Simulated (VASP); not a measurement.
## PmAs3 under changes of volume

One of the cells (21.808 Å³/atom); the others are scaled copies at fixed shape and fractional positions:

```xyz
4
Lattice="4.4350 0.0000 0.0000 0.0000 4.4350 0.0000 0.0000 0.0000 4.4350" Properties=species:S:1:pos:R:3 pbc="T T T"
Pm    0.0000    0.0000    0.0000
As    2.2175    2.2175    0.0000
As    2.2175    0.0000    2.2175
As    0.0000    2.2175    2.2175
```

The cell comes from a database or a generator and needn't be the stable form of this composition.

| Property | Result |
| --- | --- |
| Program | VASP 6.6.1 |
| Functional | PBE |
| Potentials or basis | VASP PAW PBE potentials, release 64 (Pm, As) |
| Cutoff | 520 eV |
| k mesh | 6 × 6 × 6 |
| Occupations | fermi-dirac, width 0.05 eV |
| Spin | collinear spin, ferromagnetic start |
| Starting moments | [4.0, 0.0, 0.0, 0.0] μB |

| volume (Å³/atom) | energy over the lowest point (meV/atom) | pressure (GPa) | moment (μB per cell) |
| --- | --- | --- | --- |
| 20.097 | 10.88 | 3.7 | 4.34 |
| 20.525 | ? | ? | ? |
| 20.953 | 0.00 | 0.5 | 4.40 |
| 21.808 | 4.40 | -2.1 | 4.46 |
| 22.235 | 11.40 | -3.2 | 4.48 |
| 22.663 | 21.22 | -4.2 | 4.50 |

What does the run at 20.525 Å³/atom give?

Energy over the lowest point 3.31 meV/atom; pressure 2.0 GPa; moment 4.37 μB per cell.

Worked out: A Birch-Murnaghan fit of order 3 (a polynomial in V^(-2/3)) to the other rows has its minimum at 21.11 Å³/atom with B0 = V·E''(V) = 68 GPa and B' = 4.1. It gives 3.33 meV/atom at 20.525 Å³/atom, against the run's 3.31, and -dE/dV = 2.0 GPa, against 2.0. A straight line through the other rows of the moment, of slope 0.0633 μB per Å³/atom, gives 4.37 μB, against the run's 4.37.

Energies are extrapolated to zero smearing.

Caveats: the magnetic or orbital state may not be the lowest; without U or exact exchange the f levels are misplaced, which can shift volumes.

Run times: 6 timed runs behind this (PBE equation of state; inputs of 4 atoms) took 54 to 90 s of wall time each (median 88 s), on one MPI rank of Intel Xeon 6975P-C (Granite Rapids). Launch command: `mpirun -np 1 vasp_std > vasp.out`. The hosts were shared, so the times are rough.
